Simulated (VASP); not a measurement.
# LiMg (P4/mmm) in VASP: single point with r2SCAN

Aim: the single point of LiMg with r2SCAN.

All numbers are computed with VASP 6.6.1; they aren't measurements. Logs are shortened: lines on timing, memory, paths and dates and some standing lists are left out, and cuts for length are marked.

## 1. The cell of the first run

The structure is tetragonal, space group P4/mmm (No. 123). Conventional cell: a = 3.415 Å, b = 3.415 Å, c = 3.543 Å, α = 90.00°, β = 90.00°, γ = 90.00°. Within 3.9 Å of Li (site symmetry 4/mmm) lie 8 Mg at 3.00 Å and 6 Li at 3.42 to 3.54 Å. Mg (site symmetry 4/mmm) has 8 Li at 3.00 Å and 6 Mg at 3.42 to 3.54 Å within 3.9 Å.

## 2. Single point, r2SCAN (strain +0.0375 x Voigt [0, 0, 1, 0, 0, 0])

Contents of POSCAR:

```
LiMg
1.0
    3.4153260000      0.0000000000      0.0000000000
    0.0000000000      3.4153260000      0.0000000000
    0.0000000000      0.0000000000      3.5434007250
Li Mg
1 1
Direct
    0.0000000000      0.0000000000      0.0000000000
    0.5000000000      0.5000000000      0.5000000000
```

Contents of INCAR.step1:

```
ALGO = Normal
EDIFF = 1E-4
ENCUT = 520
GGA = PE
ISMEAR = 0
LASPH = True
LCHARG = False
LREAL = False
LWAVE = True
NBANDS = 10
NELM = 100
PREC = Accurate
SIGMA = 0.15
```

Contents of INCAR.step2:

```
ALGO = Normal
EDIFF = 1E-7
ENCUT = 520
ISIF = 2
ISMEAR = 0
ISTART = 1
LASPH = True
LCHARG = False
LMIXTAU = True
LREAL = False
LWAVE = False
METAGGA = R2SCAN
NBANDS = 10
NELM = 100
PREC = Accurate
SIGMA = 0.15
```

Contents of KPOINTS:

```
k-points
0
Gamma
  14 14 14
```

Potentials or basis: VASP PAW PBE potentials, release 64 (Li_sv, Mg).

Started as:

```
$ cat potpaw_PBE.64/Li_sv/POTCAR potpaw_PBE.64/Mg/POTCAR > POTCAR
$ cp INCAR.step1 INCAR
$ mpirun -np 1 vasp_std > vasp.out
$ cp INCAR.step2 INCAR
$ mpirun -np 1 vasp_std > vasp.out
```

OUTCAR:

```text
EDIFF = 1E-7
   ENCUT = 520
   ISIF = 2
   ISMEAR = 0
   ISTART = 1
   LASPH = True
   LREAL = False
   METAGGA = R2SCAN
   NELM = 100
   PREC = Accurate

 ion  position               nearest neighbor table
   1  0.000  0.000  0.000-   2 3.00   2 3.00   2 3.00   2 3.00   2 3.00   2 3.00   2 3.00   2 3.00

   2  0.500  0.500  0.500-   1 3.00   1 3.00   1 3.00   1 3.00   1 3.00   1 3.00   1 3.00   1 3.00

  LATTYP: Found a simple tetragonal cell.
 ALAT       =     3.4153260000
 C/A-ratio  =     1.0375000000

  Lattice vectors:

 A1 = (   3.4153260000,   0.0000000000,   0.0000000000)
 A2 = (   0.0000000000,   3.4153260000,   0.0000000000)
 A3 = (   0.0000000000,   0.0000000000,   3.5434007250)

Analysis of symmetry for initial positions (statically):
=====================================================================
 Subroutine PRICEL returns:
 Original cell was already a primitive cell.

 Routine SETGRP: Setting up the symmetry group for a
 simple tetragonal supercell.

 Subroutine GETGRP returns: Found 16 space group operations
 (whereof 16 operations were pure point group operations)
 out of a pool of 16 trial point group operations.

The static configuration has the point symmetry D_4h.

Analysis of symmetry for dynamics (positions and initial velocities):
=====================================================================
 Subroutine PRICEL returns:
 Original cell was already a primitive cell.

 Routine SETGRP: Setting up the symmetry group for a
 simple tetragonal supercell.

 Subroutine GETGRP returns: Found 16 space group operations
 (whereof 16 operations were pure point group operations)
 out of a pool of 16 trial point group operations.

The dynamic configuration has the point symmetry D_4h.

 Subroutine INISYM returns: Found 16 space group operations
 (whereof 16 operations are pure point group operations),
 and found     1 'primitive' translations

----------------------------------------------------------------------------------------

                                     Primitive cell

  volume of cell :      41.3318

  direct lattice vectors                    reciprocal lattice vectors
     3.415326000  0.000000000  0.000000000     0.292797818  0.000000000  0.000000000
     0.000000000  3.415326000  0.000000000     0.000000000  0.292797818  0.000000000
     0.000000000  0.000000000  3.543400725     0.000000000  0.000000000  0.282214764

  length of vectors
     3.415326000  3.415326000  3.543400725     0.292797818  0.292797818  0.282214764

  position of ions in fractional coordinates (direct lattice)
     0.000000000  0.000000000  0.000000000
     0.500000000  0.500000000  0.500000000

  ion indices of the primitive-cell ions
   primitive index   ion index
                 1           1
                 2           2

----------------------------------------------------------------------------------------

 KPOINTS: k-points

Automatic generation of k-mesh.
 Grid dimensions read from file:
 generate k-points for:   14   14   14

 Generating k-lattice:

  Cartesian coordinates                     Fractional coordinates (reciprocal lattice)
     0.020914130  0.000000000  0.000000000     0.071428571  0.000000000  0.000000000
     0.000000000  0.020914130  0.000000000     0.000000000  0.071428571  0.000000000
     0.000000000  0.000000000  0.020158197     0.000000000  0.000000000  0.071428571

  Length of vectors
     0.020914130  0.020914130  0.020158197

  Shift w.r.t. Gamma in fractional coordinates (k-lattice)
     0.000000000  0.000000000  0.000000000

 Subroutine IBZKPT returns following result:
 ===========================================

 Found    288 irreducible k-points:

 Following reciprocal coordinates:
            Coordinates               Weight
  0.000000  0.000000  0.000000      1.000000
  0.071429  0.000000  0.000000      4.000000
  0.142857  0.000000  0.000000      4.000000
  0.214286  0.000000  0.000000      4.000000
  0.285714  0.000000  0.000000      4.000000
  0.357143  0.000000  0.000000      4.000000
[... 16 lines left out ...]
  0.285714  0.214286  0.000000      8.000000
  0.357143  0.214286  0.000000      8.000000
 [... further k-points ...]
   k-points           NKPTS =    288   k-points in BZ     NKDIM =    288   number of bands    NBANDS=     10
   number of dos      NEDOS =    301   number of ions     NIONS =      2
   total plane-waves  NPLWV =  21952
   dimension x,y,z NGX =    28 NGY =   28 NGZ =   28
   dimension x,y,z NGXF=    56 NGYF=   56 NGZF=   56
   ions per type =               1   1
   NGX,Y,Z   is equivalent  to a cutoff of  13.63, 13.63, 13.14 a.u.
   NGXF,Y,Z  is equivalent  to a cutoff of  27.26, 27.26, 26.27 a.u.
 SYSTEM =  unknown system
   PREC   = accura    normal or accurate (medium, high low for compatibility)
   ISTART =      1    job   : 0-new  1-cont  2-samecut
   ICHARG =      0    charge: 1-file 2-atom 10-const
   ISPIN  =      1    spin polarized calculation?
   LNONCOLLINEAR =      F non collinear calculations
   LSORBIT =      F    spin-orbit coupling
   LASPH  =      T    aspherical Exc in radial PAW
   ENCUT  =  520.0 eV  38.22 Ry    6.18 a.u.   6.35  6.35  6.59*2*pi/ulx,y,z
   NELM   =    100;   NELMIN=  2; NELMDL=  0     # of ELM steps
   EDIFF  = 0.1E-06   stopping-criterion for ELM
   LREAL  =      F    real-space projection
   EDIFFG = 0.1E-05   stopping-criterion for IOM
   NSW    =      0    number of steps for IOM
   IBRION =     -1    ionic relax: 0-MD 1-quasi-New 2-CG
   NFREE  =      0    steps in history (QN), initial steepest desc. (CG)
   ISIF   =      2    stress and relaxation
   ISYM   =      2    0-nonsym 1-usesym 2-fastsym
   POTIM  = 0.5000    time-step for ionic-motion
   TEBEG  =    0.0;   TEEND  =   0.0 temperature during run
   PSTRESS=    0.0 pullay stress
   NELECT =       5.0000    total number of electrons
   NUPDOWN=      -1.0000    fix difference up-down
   EMIN   =  10.00;   EMAX   =-10.00  energy-range for DOS
   EFERMI =   0.00;   METHOD = LEGACY
   ISMEAR =     0;   SIGMA  =   0.15  broadening in eV -4-tet -1-fermi 0-gaus
   EFERMI_NEDOS =   21; number of points for ismear=-14 and -15
   IALGO  =     38    algorithm
   IMIX   =      4    mixing-type and parameters
     AMIX     =   0.40;   BMIX     =  1.00
     AMIX_MAG =   1.60;   BMIX_MAG =  1.00
  volume/ion in A,a.u.               =      20.67       139.46
  Fermi-wavevector in a.u.,A,eV,Ry     =   0.809661  1.530038  8.919315  0.655551
  Thomas-Fermi vector in A             =   1.918693
   LORBIT       =      0    0 simple, 1 ext, 2 COOP (PROOUT), +10 PAW based schemes
   METAGGA = R2SCAN    functional components
   LHFCALC =     F    Hartree Fock is set to
   AEXX    =    0.0000 exact exchange contribution
   IVDW    =     0    specifies the selected vdW correction
   LEPSILON=     F    determine dielectric tensor
   LRPA    =     F    only Hartree local field effects (RPA)
 non-spin polarized calculation
 Gauss-broadening in eV      SIGMA  =   0.15
  energy-cutoff  :      520.00
  volume of cell :       41.33
 maximum number of plane-waves:      1144
 NGX is ok and might be reduce to    28
   NGX = 13   NGY = 13   NGZ = 13

 number of electron       5.0000002 magnetization

 Free energy of the ion-electron system (eV)
  ---------------------------------------------------
  ext. energy  EPLUGINS =         0.00000000
  ---------------------------------------------------
  free energy    TOTEN  =        -6.64920002 eV

  energy without entropy =       -6.63957001  energy(sigma->0) =       -6.64438501

 E-fermi :   1.6608     XC(G=0):  -8.4822

 val. band max:        1.6601642296   @ k =   0.4286   0.4286   0.3571
 cond. band min:       1.6647745358   @ k =   0.2143   0.2143   0.3571
 fundamental gap:      0.0046103063
 Fermi energy:         1.6607986399

 k-point     1 :       0.0000    0.0000    0.0000
  band No.  band energies     occupation
      1     -45.9825      2.00000
      2      -4.1694      2.00000
      3       6.5029      0.00000
      4       7.4352      0.00000
      5       7.4352      0.00000
      6       7.5844      0.00000
      7       8.0583      0.00000
      8      14.2151      0.00000
      9      18.6245      0.00000
     10      18.6466      0.00000

 k-point     2 :       0.0714    0.0000    0.0000
  band No.  band energies     occupation
      1     -45.9824      2.00000
      2      -4.1070      2.00000
      3       6.1675      0.00000
      4       6.5669      0.00000
      5       7.4986      0.00000
      6       7.7521      0.00000
      7       9.2287      0.00000
      8      14.3220      0.00000
      9      17.2761      0.00000
     10      18.0077      0.00000

 k-point     3 :       0.1429    0.0000    0.0000
  band No.  band energies     occupation
      1     -45.9821      2.00000
      2      -3.9205      2.00000
      3       4.7470      0.00000
      4       6.7587      0.00000
      5       7.6887      0.00000
      6       7.9582      0.00000
      7      10.5997      0.00000
      8      14.6629      0.00000
      9      15.7951      0.00000
     10      16.6318      0.00000

 k-point     4 :       0.2143    0.0000    0.0000
  band No.  band energies     occupation
      1     -45.9818      2.00000
      2      -3.6117      2.00000
      3       3.4032      0.00000
      4       7.0772      0.00000
      5       8.0042      0.00000
      6       8.2946      0.00000
      7      11.7075      0.00000
      8      14.3656      0.00000
      9      15.1752      0.00000
     10      15.2434      0.00000
[... 222 lines left out ...]
 k-point    22 :       0.2143    0.2143    0.0000
  band No.  band energies     occupation
      1     -45.9809      2.00000
      2      -3.0501      2.00000
      3       3.3291      0.00000
      4       4.8093      0.00000
      5       7.6549      0.00000
      6      10.3835      0.00000
      7      11.2974      0.00000
      8      14.2302      0.00000
      9      14.6719      0.00000
     10      15.2831      0.00000

 k-point    23 :       0.2857    0.2143    0.0000
  band No.  band energies     occupation
      1     -45.9805      2.00000
      2      -2.6199      2.00000
      3       2.4964      0.00000
      4       4.8552      0.00000
      5       8.1013      0.00000
      6       9.9953      0.00000
      7      10.8395      0.00000
      8      13.5936      0.00000
      9      14.7475      0.00000
     10      15.4690      0.00000

 k-point    24 :       0.3571    0.2143    0.0000
  band No.  band energies     occupation
      1     -45.9801      2.00000
      2      -2.0801      2.00000
      3       1.4799      1.91195
      4       5.3208      0.00000
      5       8.6682      0.00000
      6       8.8173      0.00000
      7      11.2947      0.00000
      8      12.4079      0.00000
      9      14.4152      0.00000
     10      16.0199      0.00000

 [... further k-points ...]

------------------------ aborting loop because EDIFF is reached ----------------------------------------

  FORCE on cell =-STRESS in cart. coord.  units (eV):
  Direction    XX          YY          ZZ          XY          YZ          ZX
  --------------------------------------------------------------------------------------
  -------------------------------------------------------------------------------------
  Total       -0.1631405     -0.1631405     -0.3647762      0.0000000     -0.0000000      0.0000000
  in kB       -6.3239417     -6.3239417    -14.1400985      0.0000000     -0.0000000      0.0000000
  external PRESSURE =      -8.9293273 kB  Pullay stress =       0.0000000 kB

 VOLUME and BASIS-vectors are now :
 -----------------------------------------------------------------------------
  energy-cutoff  :      520.00
  volume of cell :       41.33
      direct lattice vectors                 reciprocal lattice vectors
     3.415326000  0.000000000  0.000000000     0.292797818  0.000000000  0.000000000
     0.000000000  3.415326000  0.000000000     0.000000000  0.292797818  0.000000000
     0.000000000  0.000000000  3.543400725     0.000000000  0.000000000  0.282214764

 POSITION                                       TOTAL-FORCE (eV/Angst)
 -----------------------------------------------------------------------------------
      0.00000      0.00000      0.00000         0.000000      0.000000      0.000000
      1.70766      1.70766      1.77170         0.000000      0.000000      0.000000
 -----------------------------------------------------------------------------------
    total drift:                               -0.000000     -0.000000     -0.000000

  FREE ENERGIE OF THE ION-ELECTRON SYSTEM (eV)
  ---------------------------------------------------
  free  energy   TOTEN  =        -6.6492000151 eV

  energy  without entropy=       -6.6395700110  energy(sigma->0) =       -6.64438501
```

Run time: 6.8 min. Hardware: 1 thread of AMD EPYC 9R45 (Zen 5), shared host; peak memory 0.23 GiB.

Results:

```yaml
Free_energy: -6.6492 eV
Band_gap_on_the_k_mesh: zero (an odd number of electrons rules out a gap without spin polarisation)
```

Levels at points of the mesh, in eV from the Fermi level:
```tsv
k point	band 1	band 2	band 3	band 4	band 5	band 6	band 7	band 8
(0.00, 0.00, 0.00)	-47.64	-5.83	4.84	5.77	5.77	5.92	6.40	12.55
(0.50, 0.00, 0.00)	-47.64	-3.33	-2.07	7.55	8.41	8.54	8.65	9.52
(0.50, 0.50, 0.00)	-47.64	-0.47	-0.47	0.69	2.39	10.47	11.45	11.45
(0.00, 0.00, 0.50)	-47.64	-3.60	-2.22	8.24	8.24	8.75	9.23	9.23
(0.50, 0.00, 0.50)	-47.64	-0.69	-0.62	0.35	2.25	11.07	12.10	12.23
(0.50, 0.50, 0.50)	-47.64	2.49	2.49	2.51	2.68	2.68	2.86	5.13
```

Caveat: the cell differs from its parent crystal (strain +0.0375 x Voigt [0, 0, 1, 0, 0, 0]); the cutoff is under 1.25 times the usual one of these potentials, so pressure, stress and relaxed cells hold a basis-set (Pulay) error; the PAW data sets were made with another functional, which shifts forces and pressure a little.
